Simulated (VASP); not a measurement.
**A VASP 6.6.1 single-point calculation on KMgH3**

INCAR

```
ISIF = 2
LWAVE = .FALSE.
LASPH = .TRUE.
IBRION = -1
LCHARG = .FALSE.
ALGO = Normal
ENCUT = 520
SIGMA = 0.01
METAGGA = R2SCAN
LREAL = .FALSE.
NBANDS = 15
ISMEAR = 0
PREC = Accurate
NELM = 73
NSW = 0
EDIFF = 1E-7
```

KPOINTS

```
KPOINTS created by Atomic Simulation Environment
0
Gamma
8 8 8
0 0 0
```

POSCAR

```
K  Mg H
 1.0000000000000000
     3.9919940817734805   -0.0000000000000000   -0.0000000000000000
    -0.0000000000000000    3.9919940817734805    0.0000000000000000
    -0.0000000000000000    0.0000000000000000    3.9919940817734805
 K   Mg  H
   1   1   3
Cartesian
  0.0000000000000000 -0.0000000000000000  0.0000000000000000
  1.9959970408867402  1.9959970408867402  1.9959970408867402
 -0.0000000000000000  1.9959970408867402  1.9959970408867402
  1.9959970408867402  0.0000000000000000  1.9959970408867402
  1.9959970408867402  1.9959970408867402 -0.0000000000000000
```

The recommended PBE PAW datasets give the neutral cell 14 valence electrons.

Command

```
mpirun -np 1 vasp_std
```

Question: Predict the outcome of this run.

Answer: It converged. Results: gap between bands v and c on the k mesh 3.17 eV; least direct gap on the k mesh 5.27 eV; pressure -0.2 GPa. Band v is the last that the valence electrons fill when counted band by band, and c is the next.

OSZICAR

```
N       E                     dE             d eps       ncg     rms          rms(c)
DAV:   1     0.451192631044E+02    0.45119E+02   -0.61394E+03  1050   0.850E+02
DAV:   2    -0.227408582011E+02   -0.67860E+02   -0.64192E+02  1337   0.214E+02
DAV:   3    -0.258107884722E+02   -0.30699E+01   -0.30592E+01  1604   0.339E+01
DAV:   4    -0.258734151870E+02   -0.62627E-01   -0.62612E-01  1381   0.452E+00
DAV:   5    -0.258748331027E+02   -0.14179E-02   -0.14179E-02  1573   0.549E-01    0.621E+00
DAV:   6    -0.226644836032E+02    0.32103E+01   -0.12822E+00  1658   0.900E+00    0.331E+00
DAV:   7    -0.223136326494E+02    0.35085E+00   -0.59736E-01  1415   0.434E+00    0.944E-01
DAV:   8    -0.223232877143E+02   -0.96551E-02   -0.44179E-02  1254   0.139E+00    0.511E-01
DAV:   9    -0.223264961133E+02   -0.32084E-02   -0.31130E-03  1483   0.568E-01    0.111E-01
DAV:  10    -0.223265815131E+02   -0.85400E-04   -0.70751E-04  1381   0.189E-01    0.575E-02
DAV:  11    -0.223265745040E+02    0.70090E-05   -0.73643E-05  1310   0.636E-02    0.855E-03
DAV:  12    -0.223265756051E+02   -0.11011E-05   -0.46059E-06  1466   0.183E-02    0.390E-03
DAV:  13    -0.223265750174E+02    0.58769E-06   -0.34997E-07  1342   0.385E-03    0.620E-04
DAV:  14    -0.223265750111E+02    0.62760E-08   -0.13335E-08   938   0.808E-04
   1 F= -.22326575E+02 E0= -.22326575E+02  d E =-.146142-133
```

On sound settings r²SCAN gives a gap of 3.17 eV on its mesh and a pressure of -0.2 GPa for the intended cell.

Run time: the VASP run behind this (5 atoms in its input) took 1.7 min of wall time on one MPI rank of Intel Xeon Platinum 8488C. The host was shared, so the time is rough.
